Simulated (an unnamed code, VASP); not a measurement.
**Cross-check of MoSe2 between VASP and the unnamed code**

Aim: how closely do two programs agree when they are given the same cell, functional and k mesh? Of the first pair: The structure shown is the start of the unnamed-code relaxation below; VASP solves that cell, so the two are compared at the walk's first step.

Calculated with the unnamed code; plane waves, with VASP 6.6.1 beside it; PBE with D3(BJ).

**1. The starting structure**

The structure is hexagonal, space group P6_3/mmc (No. 194). The conventional cell has a = 3.260 Å, b = 3.260 Å, c = 12.667 Å, α = 90.00°, β = 90.00°, γ = 120.00°. Mo has 6 Se at 2.51 Å nearest. Se has 3 Mo at 2.51 Å nearest. Farther neighbours and most contacts between anions are not listed.

Structure file:

```cif
data_structure
_symmetry_space_group_name_H-M 'P6_3/mmc'
_symmetry_Int_Tables_number 194
_cell_length_a 3.2604
_cell_length_b 3.2604
_cell_length_c 12.6668
_cell_angle_alpha 90.000
_cell_angle_beta 90.000
_cell_angle_gamma 120.000
_cell_volume 116.61
loop_
_atom_site_label
_atom_site_type_symbol
_atom_site_symmetry_multiplicity
_atom_site_Wyckoff_symbol
_atom_site_fract_x
_atom_site_fract_y
_atom_site_fract_z
_atom_site_occupancy
Mo1 Mo 2 c 0.33333 0.66667 0.25000 1
Se1 Se 4 f 0.33333 0.66667 0.61851 1
```

**2. The unnamed code: relaxation, PBE with D3(BJ)**

The unnamed code runs on its PAW soft_1 files.

The two programs are compared at the cell with which this relaxation starts, whose forces are those of its first step.

input.yaml reads:

```yaml
crystal:
  lattice:
    - [3.260441729, 0.0, 0.0]
    - [-1.6302208645, 2.8236253648, 0.0]
    - [0.0, 0.0, 12.6667731897]
  atoms:
    - { symbol: Mo, position: [0.3333333333, 0.6666666667, 0.25] }
    - { symbol: Mo, position: [0.6666666667, 0.3333333333, 0.75] }
    - { symbol: Se, position: [0.3333333333, 0.6666666667, 0.6185111683] }
    - { symbol: Se, position: [0.6666666667, 0.3333333333, 0.1185111683] }
    - { symbol: Se, position: [0.3333333333, 0.6666666667, 0.8814888317] }
    - { symbol: Se, position: [0.6666666667, 0.3333333333, 0.3814888317] }
kpoints:
  mp_grid: { grid: [9, 9, 2] }
hamiltonian:
  xc: pbe
  dispersion: d3bj
  pseudopotentials: { kind: paw, paw: { folder: soft_1 } }
scf:
  occupations: { method: fixed }
output:
  forces: true
  stress: true
  eigenvalues: true
relax:
  adjacent_minimum: "off"
  f_tol: 0.001
  max_steps: 60
  cell: { stress_tol: 0.01, fix: [volume] }
```

Command:

```console
$ dft run input.yaml --threads 8 --pin off --max-ram 15360MiB --backend cpu --events-out ev --progress --plain --runs-dir out
```

Numbers of over 12 decimals in the logs are rounded to 6 here.

The log of the run:

```text
Engine: dft, x86_64-unknown-linux-gnu
Pseudopotentials: kind: paw
Pseudopotential: Mo, paw, valence charge 14, recommended cutoff 420 eV (normal), soft_1/Mo.paw
Pseudopotential: Se, paw, valence charge 16, recommended cutoff 420 eV (normal), soft_1/Se.paw
Functional definition: PBE
  parameter kappa = 0.804
  parameter beta = 0.066725
  exchange = pbe_x(kappa = kappa, mu = beta*pi^2/3)
  correlation = pbe_c(beta = beta)
Crystal: 6 atoms, lattice volume = 116.614 Å³
Basis set: ecut = 420 eV, 2347 PW (Γ), exchange–correlation on 48×48×180 points (8 copies of the dense FFT grid, shifted against one another)
Bands: 56, of which v1, the nominal top of the filled ones, is band 46 counted from 1 (45 counted from 0)
Symmetry: 24 space group operations
Space group: P63/mmc (ITA 194), of the structure as read, at distance tolerance 4.9e-5 Å
k-points: 24 of 162
Non-local potential: Mo, projectors of the file, l = 0: 3, l = 1: 2, l = 2: 2, l = 3: 1
Non-local potential: Se, projectors of the file, l = 0: 2, l = 1: 2, l = 2: 3, l = 3: 1
PAW form: soft (Blöchl's): semilocal exchange-correlation on the pseudo side does not see the compensation charge
PAW one-centre angular grid: Mo, 590 points (default); XC on 64 Gauss nodes
PAW one-centre angular grid: Se, 590 points (default); XC on 64 Gauss nodes
Initial density: superposition of atomic densities (chi_scale 0.1, normalization cell, long waves kept (reshape's long-wave potential 0.08 eV rms))
Initial wavefunctions: pseudopotential atomic-orbital guess
Functional: x = pbe(κ = 0.804, μ = 0.219515), c = pbe(β = 0.066725)
SCF iter   1: F=—  HF=-31796.702140 eV  |F-HF|=—  |Δ(HF+E_count)|=         —  Δρ=4.28e-2  dr2=5.87e0  ethr=3.10e-3  ⟨swp⟩=4.8  Hψ=4114  notcnv=0  defer=138
preconditioner: auto → Resta (q_TF=auto, 2.623 Å⁻¹)  ε∞=6.5  [insulator: Δε(μ)=0.705 eV  Ē_g=8.830 eV  n_scr=40 (ndim 8)  ℏωp=20.6 eV  f_vac=0.011  ε∞_Penn≈6.5]
SCF iter   2: F=—  HF=-31795.690816 eV  |F-HF|=—  |Δ(HF+E_count)|=    1.01e0  Δρ=2.73e-2  dr2=1.47e0  ethr=3.10e-3  ⟨swp⟩=2.0  Hψ=1813  notcnv=0  defer=110
SCF iter   3: F=—  HF=-31795.369574 eV  |F-HF|=—  |Δ(HF+E_count)|=   3.21e-1  Δρ=1.49e-2  dr2=7.88e-1  ethr=1.60e-3  ⟨swp⟩=2.3  Hψ=2023  notcnv=0  defer=98
SCF iter   4: F=—  HF=-31795.271086 eV  |F-HF|=—  |Δ(HF+E_count)|=   9.85e-2  Δρ=3.71e-3  dr2=1.87e-2  ethr=8.56e-4  ⟨swp⟩=2.0  Hψ=1604  notcnv=0  defer=171
SCF iter   5: F=—  HF=-31795.272593 eV  |F-HF|=—  |Δ(HF+E_count)|=   1.51e-3  Δρ=8.88e-4  dr2=2.79e-3  ethr=2.03e-5  ⟨swp⟩=2.1  Hψ=2377  notcnv=0  defer=190
SCF iter   6: F=—  HF=-31795.272865 eV  |F-HF|=—  |Δ(HF+E_count)|=   2.72e-4  Δρ=4.37e-4  dr2=2.88e-4  ethr=3.03e-6  ⟨swp⟩=2.0  Hψ=2396  notcnv=0  defer=190
SCF iter   7: F=—  HF=-31795.273016 eV  |F-HF|=—  |Δ(HF+E_count)|=   1.51e-4  Δρ=1.54e-4  dr2=7.12e-5  ethr=3.13e-7  ⟨swp⟩=2.0  Hψ=2374  notcnv=0  defer=165
[...]
basis re-selected at this cell: Δ(F+E_penalty+E_count) = +5.743e-6 eV, ΔP = -0.001 GPa vs the last step (what re-selecting the basis moved, of the pressure what is left beyond the Pulay correction that the steps carried, after the strain that the cell walked since its last selection, with what the two solves' SCF thresholds leave and, on support functions, any second-order correction that the steps lacked; it is no m [...]
SCF converged after 7 iterations
Free energy (F): -31795.280136 eV
Harris-Foulkes:  -31795.280136 eV  (|F-HF|=3.64e-12)
Internal energy: -31795.280136 eV  (E = F + TS)
E sigma→0 (E₀):  -31795.280136 eV
Fermi energy:    12.802349 eV
--- Per-component energies (eV) ---
  E_band       = -1600.950298
  E_kinetic    = 1291.709981
  E_local      = -12136.156833  (includes V_loc(G=0)·N_el)
  E_nonlocal   = -1119.765321
  E_hartree    = 6119.697681
  E_xc         = -695.756238
  E_vxc        = -804.977562  (∫ρ·V_xc dr)
  E_paw        = -14943.707874  (= ΣΔE_a)
  E_vpaw       = -1071.154530  (= ΣTr[D̂ρ^β])
  E_aug_tail   = -0.001430  (compensation charges beyond the density's cutoff)
  E_ewald      = -10308.379066
  E_disp       = -2.921037  (pairwise vdW)
  E_smearing   = -0.000000  (= −TS)
  E_closure    = 0.000000  (closes the sum)
  Σ components = -31795.280136   (vs F -31795.280136, Δ=0.00e0)
--- Forces (eV/Å), atoms counted from 1 ---
  atom   1  Mo     0.00000000    -0.00000000     0.00000000
  atom   2  Mo     0.00000000     0.00000000    -0.00000000
  atom   3  Se    -0.00000000    -0.00000000    -0.00000230
  atom   4  Se    -0.00000000     0.00000000    -0.00000230
  atom   5  Se    -0.00000000    -0.00000000     0.00000230
  atom   6  Se    -0.00000000     0.00000000     0.00000230
  max |Σ_I F_I| component: 2.31e-18 eV/Å
--- Stress (GPa, compression-positive) ---
        0.773634       0.000000      -0.000000
        0.000000       0.773634      -0.000000
       -0.000000      -0.000000       0.776038
  P = ⅓ Tr σ = 0.7744 GPa (7.744 kbar)
--- Band table (eV; the first three rows and the last of 24) ---
  k-point 0: bands = [... 42 lower, 11.3078, 11.5483, 12.1778, 12.8023, 15.2509, 15.2509, 15.3513, 15.3513, ... 6 higher]
  k-point 1: bands = [... 42 lower, 11.2726, 11.2726, 12.6495, 12.6495, 15.2669, 15.2669, 15.2669, 15.2669, ... 6 higher]
  k-point 2: bands = [... 42 lower, 11.2601, 11.5939, 12.2561, 12.4683, 14.8723, 14.9198, 15.0296, 15.0964, ... 6 higher]
  k-point 23: bands = [... 42 lower, 10.1230, 10.1230, 12.3317, 12.3317, 13.9744, 13.9744, 14.8106, 14.8106, ... 6 higher]
--- Relaxed structure (5 steps of the walk, 3 accepted, 1 SCFs on fresh bases) ---
  F+E_penalty+E_count = -31795.28013623 eV   max|allowed force component| = 2.299e-6 eV/Å   (the final SCF, on the basis selected at the relaxed cell)
  cell:  # Å, volume = 116.6137 Å³
    - [3.267969, 0.0, 0.0]
    - [-1.633985, 2.830145, 0.0]
    - [0.0, 0.0, 12.608485]
  atoms:
    - { symbol: Mo, position: [0.333333, 0.666667, 0.25] }
    - { symbol: Mo, position: [0.666667, 0.333333, 0.750000] }
    - { symbol: Se, position: [0.333333, 0.666667, 0.617165] }
    - { symbol: Se, position: [0.666667, 0.333333, 0.117165] }
    - { symbol: Se, position: [0.333333, 0.666667, 0.882835] }
    - { symbol: Se, position: [0.666667, 0.333333, 0.382835] }
```

It took 6.7 s on 8 threads of Intel Xeon at 2.60GHz (Ice Lake), shared host; peak memory 0.74 GiB.

**3. VASP: single point, PBE with D3(BJ), start cell, pair 1**

The same cell, functional and mesh now go to VASP, with its own data sets.

Lines of VASP's logs that name or quote its potential files are left out.

INCAR reads:

```
SYSTEM = MoSe2
PREC = Accurate
ENCUT = 400
EDIFF = 1E-06
NELM = 120
ISMEAR = 0
SIGMA = 0.01
LREAL = .FALSE.
ALGO = Normal
GGA = PE
IVDW = 12
NBANDS = 32
LASPH = .TRUE.
LORBIT = 11
LWAVE = .FALSE.
LCHARG = .FALSE.
ISIF = 2
GGA_COMPAT = .FALSE.
EFERMI = MIDGAP
KPAR = 2
```

POSCAR reads:

```
MoSe2
1.0
    3.2604420000      0.0000000000      0.0000000000
   -1.6302210000      2.8236250000      0.0000000000
    0.0000000000      0.0000000000     12.6667730000
Mo Se
2 4
Direct
    0.3333333924      0.6666667847      0.2499999803
    0.6666666076      0.3333332153      0.7500000197
    0.3333333924      0.6666667847      0.6185112025
    0.6666666076      0.3333332153      0.1185111630
    0.3333333924      0.6666667847      0.8814888370
    0.6666666076      0.3333332153      0.3814888764
```

KPOINTS reads:

```
Automatic mesh
0
Gamma
9 9 2
0 0 0
```

Potentials, in the order of the species: Mo_sv and Se (PBE family, release 64).

Command:

```console
$ mpirun -np 2 vasp_std
```

The log of the run:

```text
[banner, memory and clock lines left out]
running    2 mpi-ranks, on    1 nodes
 distrk:  each k-point on    1 cores,    2 groups
 distr:  one band on    1 cores,    1 groups

 POSCAR found type information on POSCAR MoSe
 POSCAR found :  2 types and       6 ions
 LDA part: xc-table for (Slater+PW92), standard interpolation
 POSCAR, INCAR and KPOINTS ok, starting setup
 FFT: planning ... GRIDC
 FFT: planning ... GRID_SOFT
 FFT: planning ... GRID
 WAVECAR not read
 entering main loop
       N       E                     dE             d eps       ncg     rms          rms(c)
DAV:   1     0.372848403257E+03    0.37285E+03   -0.25629E+04  1752   0.124E+03
DAV:   2    -0.220689028736E+02   -0.39492E+03   -0.38423E+03  1928   0.339E+02
DAV:   3    -0.412818713761E+02   -0.19213E+02   -0.19049E+02  1984   0.655E+01
DAV:   4    -0.416116151960E+02   -0.32974E+00   -0.32816E+00  1832   0.842E+00
DAV:   5    -0.416186859485E+02   -0.70708E-02   -0.70678E-02  2032   0.105E+00    0.260E+01
DAV:   6    -0.404131872291E+02    0.12055E+01   -0.12902E+01  1680   0.194E+01    0.771E+00
DAV:   7    -0.401039897258E+02    0.30920E+00   -0.85466E+00  1672   0.136E+01    0.687E+00
DAV:   8    -0.397423893570E+02    0.36160E+00   -0.13742E+00  1816   0.621E+00    0.177E+00
DAV:   9    -0.397478376258E+02   -0.54483E-02   -0.12797E-01  1992   0.173E+00    0.101E+00
DAV:  10    -0.397432117357E+02    0.46259E-02   -0.28297E-02  1912   0.990E-01    0.125E-01
DAV:  11    -0.397434144206E+02   -0.20268E-03   -0.91273E-04  1888   0.161E-01    0.570E-02
DAV:  12    -0.397433977138E+02    0.16707E-04   -0.28981E-04  1904   0.970E-02    0.190E-02
DAV:  13    -0.397434122887E+02   -0.14575E-04   -0.33702E-05  1808   0.294E-02    0.149E-02
DAV:  14    -0.397434126438E+02   -0.35507E-06   -0.10134E-05  1792   0.163E-02    0.276E-03
DAV:  15    -0.397434125973E+02    0.46451E-07   -0.32356E-07  1160   0.312E-03
   1 F= -.42663485E+02 E0= -.42663485E+02  d E =0.000000E+00
```

From OUTCAR (step 3):

```text
ion  position               nearest neighbor table
   1  0.333  0.667  0.250-   4 2.51   6 2.51   4 2.51   4 2.51   6 2.51   6 2.51
   2  0.667  0.333  0.750-   3 2.51   5 2.51   3 2.51   3 2.51   5 2.51   5 2.51
   3  0.333  0.667  0.619-   2 2.51   2 2.51   2 2.51
   4  0.667  0.333  0.119-   1 2.51   1 2.51   1 2.51
   5  0.333  0.667  0.881-   2 2.51   2 2.51   2 2.51
   6  0.667  0.333  0.381-   1 2.51   1 2.51   1 2.51

  LATTYP: Found a hexagonal cell.
 ALAT       =     3.2604420000
 C/A-ratio  =     3.8849864528

 Subroutine GETGRP returns: Found 24 space group operations
 (whereof 12 operations were pure point group operations)

The static configuration has the point symmetry D_3d.
 The point group associated with its full space group is D_6h.

 Found     24 irreducible k-points:

   k-points           NKPTS =     24   k-points in BZ     NKDIM =     24   number of bands    NBANDS=     32

   dimension x,y,z NGX =    24 NGY =   24 NGZ =   84
   dimension x,y,z NGXF=    48 NGYF=   48 NGZF=  168

   ENCUT  =  400.0 eV  29.40 Ry    5.42 a.u.   5.32  5.32 20.66*2*pi/ulx,y,z

   NELECT =      52.0000    total number of electrons

 k-points in reciprocal lattice and weights: Automatic mesh
   0.00000000  0.00000000  0.00000000       0.006
   0.11111111 -0.00000000  0.00000000       0.037
   0.22222222  0.00000000  0.00000000       0.037
   0.33333333  0.00000000  0.00000000       0.037
   0.44444444  0.00000000  0.00000000       0.037
   0.11111111  0.11111111  0.00000000       0.037
   0.22222222  0.11111111  0.00000000       0.074
   0.33333333  0.11111111  0.00000000       0.074
   0.44444444  0.11111111  0.00000000       0.037
[...]
0.33333333  0.22222222  0.50000000       0.074
   0.33333333  0.33333333  0.50000000       0.012

 average (electrostatic) potential at core
       1 -75.0068       2 -75.0068       3 -51.6361       4 -51.6361       5 -51.6361
       6 -51.6360

 E-fermi :   7.3480

 k-point     1 :       0.0000    0.0000    0.0000
  band No.  band energies     occupation
    ...
     22       5.4056      2.00000
     23       5.4056      2.00000
     24       5.6796      2.00000
     25       6.2412      2.00000
     26       6.9292      2.00000
     27       9.4239      0.00000
     28       9.4239      0.00000
     29       9.5129      0.00000
     30       9.5130      0.00000
     31       9.5820      0.00000
    ...

 k-point     2 :       0.1111   -0.0000    0.0000
  band No.  band energies     occupation
    ...
     22       5.1333      2.00000
     23       5.3689      2.00000
     24       5.7232      2.00000
     25       6.3640      2.00000
     26       6.6066      2.00000
     27       9.0427      0.00000
     28       9.0785      0.00000
     29       9.1810      0.00000
     30       9.2761      0.00000
     31       9.2945      0.00000
    ...

 k-point     3 :       0.2222    0.0000    0.0000
  band No.  band energies     occupation
    ...
     22       4.9509      2.00000
     23       5.0284      2.00000
     24       5.6415      2.00000
     25       5.7791      2.00000
     26       5.8231      2.00000
     27       8.1459      0.00000
     28       8.7759      0.00000
     29       8.8562      0.00000
     30       8.9967      0.00000
     31       9.1113      0.00000
    ...

 Edisp (eV)   -2.92007

  Total       1.38898     1.38898     1.75893     0.00000     0.00000     0.00000
  in kB      19.08343    19.08342    24.16625     0.00000     0.00000     0.00000
  external pressure =       20.78 kB  Pullay stress =        0.00 kB

  energy-cutoff  :      400.00
  volume of cell :      116.61
      direct lattice vectors                 reciprocal lattice vectors
     3.260442000  0.000000000  0.000000000     0.306706882  0.177077339  0.000000000
    -1.630221000  2.823625000  0.000000000     0.000000000  0.354154677  0.000000000
     0.000000000  0.000000000 12.666773000     0.000000000  0.000000000  0.078946706

 POSITION                                       TOTAL-FORCE (eV/Angst)
 -----------------------------------------------------------------------------------
      0.00000      1.88242      3.16669        -0.000000      0.000000      0.000000
      1.63022      0.94121      9.50008         0.000000     -0.000000      0.000000
      0.00000      1.88242      7.83454         0.000000      0.000000     -0.272020
      1.63022      0.94121      1.50115        -0.000000     -0.000000     -0.272020
      0.00000      1.88242     11.16562         0.000000      0.000000      0.272020
      1.63022      0.94121      4.83223         0.000000     -0.000000      0.272020
 -----------------------------------------------------------------------------------
    total drift:                                0.000353     -0.000475      0.000219

  FREE ENERGIE OF THE ION-ELECTRON SYSTEM (eV)
  ---------------------------------------------------
  free  energy   TOTEN  =       -42.6634851617 eV

  energy  without entropy=      -42.6634851617  energy(sigma->0) =      -42.66348516

 total charge
# of ion       s       p       d       tot
------------------------------------------
    1        2.279   6.195   3.982  12.455
    2        2.279   6.195   3.982  12.455
    3        1.481   2.339   0.069   3.889
    4        1.481   2.339   0.069   3.889
    5        1.481   2.339   0.069   3.889
    6        1.481   2.339   0.069   3.889
--------------------------------------------------
tot         10.481  21.746   8.238  40.466

[... 3 further parts left out ...]
```

This run has no spin polarisation, so a moment on Mo, if there is one, isn't seen.

**4. Comparison**

Known differences besides the potentials themselves: fixed occupations in the unnamed code, narrow Gaussian smearing in VASP; the data sets hold 92 valence electrons in the unnamed code (on its PAW soft_1 files) and 52 in VASP; the cutoff is 420 eV in the unnamed code and 400 eV in VASP. Total energies have different zeros and are not compared.

Forces (eV/Å; atoms numbered as in POSCAR):

| atom | unnamed code x, y, z | VASP x, y, z |
| --- | --- | --- |
| Mo1 | 0.000, 0.000, 0.000 | 0.000, 0.000, 0.000 |
| Mo2 | 0.000, 0.000, 0.000 | 0.000, 0.000, 0.000 |
| Se3 | 0.000, 0.000, -0.229 | 0.000, 0.000, -0.272 |
| Se4 | 0.000, 0.000, -0.229 | 0.000, 0.000, -0.272 |
| Se5 | 0.000, 0.000, 0.229 | 0.000, 0.000, 0.272 |
| Se6 | 0.000, 0.000, 0.229 | 0.000, 0.000, 0.272 |

The forces differ by 20 meV/Å r.m.s., which is 15.7 % of the r.m.s. force of 0.128 eV/Å (both taken over all components).

**5. The unnamed code: relaxation, PBE with D3(BJ)**

This run makes the geometry at which the two programs are then compared.

The structure compared here is the end of the unnamed-code relaxation.

This is the run of step 2 again, met here at its other cell.

**6. VASP: single point, PBE with D3(BJ), cell relaxed in part, pair 2**

The same cell, functional and mesh now go to VASP, with its own data sets.

Changes to INCAR since step 3:

```diff
@@ -2,3 +2,3 @@
 PREC = Accurate
-ENCUT = 400
+ENCUT = 500
 EDIFF = 1E-06
```

POSCAR reads:

```
MoSe2
1.0
    3.2679694566      0.0000000000      0.0000000000
   -1.6339847283      2.8301445682      0.0000000000
    0.0000000000      0.0000000000     12.6084848862
Mo Se
2 4
Direct
    0.3333333333      0.6666666667      0.2500000000
    0.6666666667      0.3333333333      0.7500000000
    0.3333333333      0.6666666667      0.6171648117
    0.6666666667      0.3333333333      0.1171648117
    0.3333333333      0.6666666667      0.8828351883
    0.6666666667      0.3333333333      0.3828351883
```

KPOINTS is that of step 3.

Command:

```console
$ mpirun -np 2 vasp_std
```

The log of the run:

```text
[... set-up lines as in an earlier step ...]
 entering main loop
       N       E                     dE             d eps       ncg     rms          rms(c)
DAV:   1     0.427315308355E+03    0.42732E+03   -0.28426E+04  1752   0.148E+03
DAV:   2    -0.173016778007E+02   -0.44462E+03   -0.43403E+03  1904   0.370E+02
DAV:   3    -0.412416846654E+02   -0.23940E+02   -0.23726E+02  2040   0.729E+01
DAV:   4    -0.416553059284E+02   -0.41362E+00   -0.41279E+00  1816   0.940E+00
[...]
DAV:  12    -0.397577582897E+02    0.15231E-04   -0.26426E-04  1928   0.921E-02    0.171E-02
DAV:  13    -0.397577726730E+02   -0.14383E-04   -0.36155E-05  1816   0.316E-02    0.152E-02
DAV:  14    -0.397577728487E+02   -0.17568E-06   -0.98238E-06  1792   0.166E-02
   1 F= -.42678075E+02 E0= -.42678075E+02  d E =0.000000E+00
```

Hardware: 2 MPI ranks of Intel Xeon Platinum 8488C (Sapphire Rapids), shared host.

From OUTCAR (step 6):

```text
 Edisp (eV)   -2.92030

  Total       0.75150     0.75150     0.82752     0.00000    -0.00000     0.00000
  in kB      10.32494    10.32494    11.36947     0.00000    -0.00000     0.00000
  external pressure =       10.67 kB  Pullay stress =        0.00 kB

 POSITION                                       TOTAL-FORCE (eV/Angst)
 -----------------------------------------------------------------------------------
     -0.00000      1.88676      3.15212        -0.000000     -0.000000     -0.000000
      1.63398      0.94338      9.45636         0.000000      0.000000     -0.000000
     -0.00000      1.88676      7.78151        -0.000000     -0.000000     -0.038748
      1.63398      0.94338      1.47727        -0.000000      0.000000     -0.038748
     -0.00000      1.88676     11.13121        -0.000000     -0.000000      0.038748
      1.63398      0.94338      4.82697        -0.000000      0.000000      0.038748
 -----------------------------------------------------------------------------------
    total drift:                                0.000000     -0.000000      0.000000

  FREE ENERGIE OF THE ION-ELECTRON SYSTEM (eV)
  ---------------------------------------------------
  free  energy   TOTEN  =       -42.6780754172 eV

  energy  without entropy=      -42.6780754172  energy(sigma->0) =      -42.67807542

[... 1 part as in an earlier step ...]

[... 2 further parts left out ...]
[key lines of the parts left out:]
E-fermi :   7.3406
```

The run ends at a pressure of 1.07 GPa, with forces up to 0.039 eV/Å.

(Part 1 of 2 ends here.)

[Lines on the potential files, build, host, timing and source positions are cut from VASP's logs without a mark.]

[Logs are printed without paths, hosts, clocks, repeated set-up lines and the standing remarks that a program may print on its own settings, such as how far it seeks lower states.]

[Hosts, paths, dates, database ids (printed as entryN), source tags and the programs' standing remarks are cut or masked in the printed files.]

[VASP runs that did not converge can be left out without a line of their own.]
